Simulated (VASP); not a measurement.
# Interstitial N in a supercell of PtSe2 (Sudovikovite), part 2 of 5

How easily does interstitial N form in PtSe2 (Sudovikovite)? The host is relaxed first, then a supercell is run with and without the defect. The start is a cell from a database of measured crystal structures.

VASP 6.6.1, plane waves and PAW; the level of theory is named at each step.

So far. Step 2 (Relaxing the host crystal): The run ended after 15 ionic steps, 0.036 eV below its first step, once forces and stress met EDIFFG = -0.02. Step 2 (Relaxing the host crystal): An edge changed by 5 % against the database cell. In a metal the coarse mesh may share the blame.

The database entry behind the starting cell has ideal inner coordinates that were not refined, so it need not match the best structure at ambient conditions.

### 3. The supercell without the defect

Level of this step: LDA; plane waves and PAW (Pt, Se) (VASP).

System of this step: PtSe2 (Sudovikovite). It takes space group P-3m1 (No. 164, trigonal). The conventional cell has a = 3.739 Å, b = 3.739 Å, c = 4.800 Å, α = 90.00°, β = 90.00°, γ = 120.00°. Nearest to Pt lie 6 Se at 2.50 Å. Nearest to Se lie 3 Pt at 2.50 Å. Farther neighbours and most contacts between anions are not listed.

The same cell, mesh and cutoff without the defect give the energy to subtract and, in a gapped host, the band edges to count from, so that most errors cancel.

The input, INCAR:

```
SYSTEM = PtSe2
PREC = Normal
ENCUT = 400
EDIFF = 1E-05
NELM = 120
ISMEAR = 1
SIGMA = 0.2
LREAL = Auto
ALGO = Fast
GGA = CA
NBANDS = 160
LASPH = .TRUE.
LORBIT = 11
LWAVE = .FALSE.
LCHARG = .FALSE.
KPAR = 4
```

The input, POSCAR:

```
PtSe2
1.0
   -5.6089162308      3.2383092957      4.7995341556
    5.6089162308     -3.2383092957      4.7995341556
    5.6089162308      9.7149278871    -14.3986024668
Pt Se
12 24
Direct
    0.0000000000      0.0000000000      0.0000000000
    0.5000000000      0.5000000000      0.0000000000
    0.5000000000      0.0000000000      0.1666666667
    0.0000000000      0.5000000000      0.1666666667
    0.0000000000      0.0000000000      0.3333333333
    0.5000000000      0.5000000000      0.3333333333
    0.5000000000      0.0000000000      0.5000000000
    0.0000000000      0.5000000000      0.5000000000
    0.0000000000      0.0000000000      0.6666666667
    0.5000000000      0.5000000000      0.6666666667
    0.5000000000      0.0000000000      0.8333333333
    0.0000000000      0.5000000000      0.8333333333
    0.5347341481      0.7014008147      0.1666666667
    0.0347341481      0.2014008148      0.1666666667
    0.0347341481      0.7014008148      0.3333333333
    0.5347341481      0.2014008148      0.3333333333
    0.5347341480      0.7014008147      0.5000000000
    0.0347341481      0.2014008148      0.5000000000
    0.0347341481      0.7014008148      0.6666666667
    0.5347341481      0.2014008148      0.6666666667
    0.5347341480      0.7014008147      0.8333333333
    0.0347341481      0.2014008148      0.8333333333
    0.0347341481      0.7014008148      0.0000000000
    0.5347341481      0.2014008147      0.0000000000
    0.4652658520      0.2985991853      0.1666666667
    0.9652658520      0.7985991853      0.1666666667
    0.9652658520      0.2985991853      0.3333333333
    0.4652658520      0.7985991853      0.3333333333
    0.4652658520      0.2985991853      0.5000000000
    0.9652658520      0.7985991852      0.5000000000
    0.9652658520      0.2985991853      0.6666666667
    0.4652658520      0.7985991853      0.6666666667
    0.4652658519      0.2985991853      0.8333333333
    0.9652658520      0.7985991852      0.8333333333
    0.9652658519      0.2985991852      0.0000000000
    0.4652658519      0.7985991852      0.0000000000
```

The input, KPOINTS:

```
Automatic mesh
0
Gamma
4 4 4
0 0 0
```

Potentials, in the order of the species: Pt and Se (LDA family, release 64).

Command:

```
$ mpirun -np 4 vasp_std
```

The program printed:

```text
[banner, memory and clock lines left out]
running    4 mpi-ranks, on    1 nodes
 distrk:  each k-point on    1 cores,    4 groups
 distr:  one band on    1 cores,    1 groups

 POSCAR found type information on POSCAR PtSe
 POSCAR found :  2 types and      36 ions
 LDA part: xc-table for (Slater(with rela. corr.)+CA(PZ))
 , standard interpolation
 POSCAR, INCAR and KPOINTS ok, starting setup
 FFT: planning ... GRIDC
 FFT: planning ... GRID_SOFT
 FFT: planning ... GRID
 WAVECAR not read
 entering main loop
       N       E                     dE             d eps       ncg     rms          rms(c)
DAV:   1     0.136916158199E+04    0.13692E+04   -0.10366E+05  7680   0.121E+03
DAV:   2    -0.100229897408E+03   -0.14694E+04   -0.14116E+04  8984   0.254E+02
DAV:   3    -0.211698573710E+03   -0.11147E+03   -0.10707E+03  8816   0.660E+01
DAV:   4    -0.214619841507E+03   -0.29213E+01   -0.28924E+01  8648   0.111E+01
DAV:   5    -0.214712335995E+03   -0.92494E-01   -0.92416E-01  9232   0.167E+00    0.451E+01
RMM:   6    -0.207647661221E+03    0.70647E+01   -0.51624E+01  7681   0.147E+01    0.267E+01
RMM:   7    -0.205516372608E+03    0.21313E+01   -0.79027E+00  7719   0.656E+00    0.122E+01
RMM:   8    -0.205076578483E+03    0.43979E+00   -0.77478E-01  8006   0.213E+00    0.171E+00
RMM:   9    -0.205057831445E+03    0.18747E-01   -0.26752E-01  8349   0.957E-01    0.560E-01
RMM:  10    -0.205059609661E+03   -0.17782E-02   -0.40466E-02  8402   0.453E-01    0.282E-01
RMM:  11    -0.205060592057E+03   -0.98240E-03   -0.18462E-02  8559   0.216E-01    0.195E-01
RMM:  12    -0.205060232446E+03    0.35961E-03   -0.35962E-03  8356   0.123E-01    0.516E-02
RMM:  13    -0.205060333694E+03   -0.10125E-03   -0.11000E-03  9289   0.432E-02    0.184E-02
RMM:  14    -0.205060340343E+03   -0.66483E-05   -0.10254E-04  7823   0.204E-02    0.124E-02
RMM:  15    -0.205060341256E+03   -0.91325E-06   -0.43129E-05  6292   0.109E-02
   1 F= -.20506034E+03 E0= -.20505943E+03  d E =-.274058E-02
```

Elapsed: 4.5 min, on 4 MPI ranks of Intel Xeon 6975P-C (Granite Rapids), shared host; peak memory 4.1 GiB.

From OUTCAR (step 3):

```text
  LATTYP: Found a face centered orthorhombic cell.
 ALAT       =     9.5990683112
 B/A-ratio  =     1.3494265030
 C/A-ratio  =     2.3372752642

 Subroutine GETGRP returns: Found  4 space group operations
 (whereof  4 operations were pure point group operations)

The static configuration has the point symmetry C_2h.

 Found     24 irreducible k-points:

   k-points           NKPTS =     24   k-points in BZ     NKDIM =     24   number of bands    NBANDS=    160

   dimension x,y,z NGX =    40 NGY =   40 NGZ =   90
   dimension x,y,z NGXF=    80 NGYF=   80 NGZF=  180

   ENCUT  =  400.0 eV  29.40 Ry    5.42 a.u.  13.15 13.15 29.77*2*pi/ulx,y,z

   NELECT =     264.0000    total number of electrons

 E-fermi :   6.9949

 k-point     1 :       0.0000    0.0000    0.0000
  band No.  band energies     occupation
    ...
    131       6.6715      2.04460
    132       6.9681      1.22431
    133       6.9681      1.22431
    134       6.9693      1.21449
    135       6.9693      1.21449
    136       7.1029      0.21727
    137       7.1029      0.21727
    138       7.1029      0.21724
    139       7.1029      0.21724
    140       7.5192     -0.00132
    ...

 k-point     2 :       0.2500    0.0000   -0.0000
  band No.  band energies     occupation
    ...
    130       6.3662      2.00008
    131       6.9479      1.38540
    132       6.9893      1.04726
    133       6.9899      1.04222
    134       7.0020      0.93923
    135       7.1616      0.00362
    136       7.1626      0.00145
    137       7.1777     -0.02751
    138       7.3390     -0.03531
    139       7.5653     -0.00042
    ...

  Total        0.1613592      0.2463909     -1.8369959      0.0736396      0.0770367     -0.1334308
  in kB        0.3706961      0.5660423     -4.2201940      0.1691748      0.1769790     -0.3065352
  external PRESSURE =      -1.0944852 kB  Pullay stress =       0.0000000 kB

  energy-cutoff  :      400.00
  volume of cell :      697.41
      direct lattice vectors                 reciprocal lattice vectors
    -5.608916231  3.238309296  4.799534156     0.000000000  0.154401558  0.104176777
     5.608916231 -3.238309296  4.799534156     0.133715671  0.077200779  0.104176777
     5.608916231  9.714927887-14.398602467     0.044571890  0.077200779  0.000000000

 POSITION                                       TOTAL-FORCE (eV/Angst)
 -----------------------------------------------------------------------------------
      0.00000      0.00000      0.00000         0.000000     -0.000000     -0.000000
      0.00000      0.00000      4.79953         0.000000     -0.000000     -0.000000
     -1.86964      3.23831     -0.00000         0.000000     -0.000000     -0.000000
      3.73928      0.00000     -0.00000         0.000000     -0.000000     -0.000000
      1.86964      3.23831     -4.79953         0.000000     -0.000000     -0.000000
      1.86964      3.23831      0.00000         0.000000     -0.000000     -0.000000
      0.00000      6.47662     -4.79953         0.000000     -0.000000     -0.000000
      5.60892      3.23831     -4.79953         0.000000     -0.000000     -0.000000
      3.73928      6.47662     -9.59907         0.000000     -0.000000     -0.000000
      3.73928      6.47662     -4.79953         0.000000     -0.000000     -0.000000
      1.86964      9.71493     -9.59907         0.000000     -0.000000     -0.000000
      7.47855      6.47662     -9.59907         0.000000     -0.000000     -0.000000
      1.86964      1.07944      3.53310         0.013936     -0.008046     -0.000443
      1.86964      1.07944     -1.26643         0.013936     -0.008046     -0.000443
      5.60892      1.07944     -1.26643         0.013936     -0.008046     -0.000443
     -0.00000      4.31775     -1.26643         0.013936     -0.008046     -0.000443
      3.73928      4.31775     -1.26643         0.013936     -0.008046     -0.000443
      3.73928      4.31775     -6.06596         0.013936     -0.008046     -0.000443
      7.47855      4.31775     -6.06596         0.013936     -0.008046     -0.000443
      1.86964      7.55606     -6.06596         0.013936     -0.008046     -0.000443
      5.60892      7.55606     -6.06596         0.013936     -0.008046     -0.000443
      5.60892      7.55606    -10.86550         0.013936     -0.008046     -0.000443
      3.73928     -2.15887      3.53310         0.013936     -0.008046     -0.000443
     -1.86964      1.07944      3.53310         0.013936     -0.008046     -0.000443
     -0.00000      2.15887      1.26643        -0.013936      0.008046      0.000443
      0.00000      2.15887      6.06596        -0.013936      0.008046      0.000443
     -1.86964      5.39718      1.26643        -0.013936      0.008046      0.000443
      3.73928      2.15887      1.26643        -0.013936      0.008046      0.000443
      1.86964      5.39718     -3.53310        -0.013936      0.008046      0.000443
      1.86964      5.39718      1.26643        -0.013936      0.008046      0.000443
      0.00000      8.63549     -3.53310        -0.013936      0.008046      0.000443
      5.60892      5.39718     -3.53310        -0.013936      0.008046      0.000443
      3.73928      8.63549     -8.33264        -0.013936      0.008046      0.000443
      3.73928      8.63549     -3.53310        -0.013936      0.008046      0.000443
     -3.73928      2.15887      6.06596        -0.013936      0.008046      0.000443
      1.86964     -1.07944      6.06596        -0.013936      0.008046      0.000443
 -----------------------------------------------------------------------------------
    total drift:                                0.000001     -0.000000     -0.000002

  FREE ENERGIE OF THE ION-ELECTRON SYSTEM (eV)
  ---------------------------------------------------
  free  energy   TOTEN  =      -205.0603412560 eV

  energy  without entropy=     -205.0576006726  energy(sigma->0) =     -205.05942773

 total charge
# of ion       s       p       d       tot
------------------------------------------
    1        0.688   0.701   8.062   9.450
    2        0.688   0.701   8.062   9.450
    3        0.688   0.701   8.062   9.450
    4        0.688   0.701   8.062   9.450
    5        0.688   0.701   8.062   9.450
    6        0.688   0.701   8.062   9.450
    7        0.688   0.701   8.062   9.450
    8        0.688   0.701   8.062   9.450
    9        0.688   0.701   8.062   9.450
   10        0.688   0.701   8.062   9.450
   11        0.688   0.701   8.062   9.450
   12        0.688   0.701   8.062   9.450
   13        1.492   2.226   0.075   3.792
   14        1.492   2.226   0.075   3.792
   15        1.492   2.226   0.075   3.792
   16        1.492   2.226   0.075   3.792
   17        1.492   2.226   0.075   3.792
   18        1.492   2.226   0.075   3.792
   19        1.492   2.226   0.075   3.792
   20        1.492   2.226   0.075   3.792
   21        1.492   2.226   0.075   3.792
   22        1.492   2.226   0.075   3.792
   23        1.492   2.226   0.075   3.792
   24        1.492   2.226   0.075   3.792
   25        1.492   2.226   0.075   3.792
   26        1.492   2.226   0.075   3.792
   27        1.492   2.226   0.075   3.792
   28        1.492   2.226   0.075   3.792
   29        1.492   2.226   0.075   3.792
   30        1.492   2.226   0.075   3.792
   31        1.492   2.226   0.075   3.792
   32        1.492   2.226   0.075   3.792
   33        1.492   2.226   0.075   3.792
   34        1.492   2.226   0.075   3.792
   35        1.492   2.226   0.075   3.792
   36        1.492   2.226   0.075   3.792
--------------------------------------------------
tot         44.051  61.829  98.540 204.420

[... 7 further parts left out ...]
```

This step gave:

* electronic cycles: 15
* electrons: 264
* free energy (TOTEN): -205.0603 eV
* energy at zero smearing: -205.0594 eV
* Fermi energy: 6.995 eV

The host is treated as a metal, as its relaxation found a gap under 0.3 eV or none, and only the neutral defect is run.

(Part 2 of 5 ends here.)

[Lines on the potential files, build, host, timing and source positions are cut from VASP's logs without a mark.]

[Logs are printed without paths, hosts, clocks, repeated set-up lines and the standing remarks that a program may print on its own settings, such as how far it seeks lower states.]

[Hosts, paths, dates, database ids (printed as entryN), source tags and the programs' standing remarks are cut or masked in the printed files.]

[In band tables of VASP the shares of atoms and orbitals are scaled to a sum of 1 inside the atoms' spheres.]

[Runs that stopped without an error message from VASP are left out.]
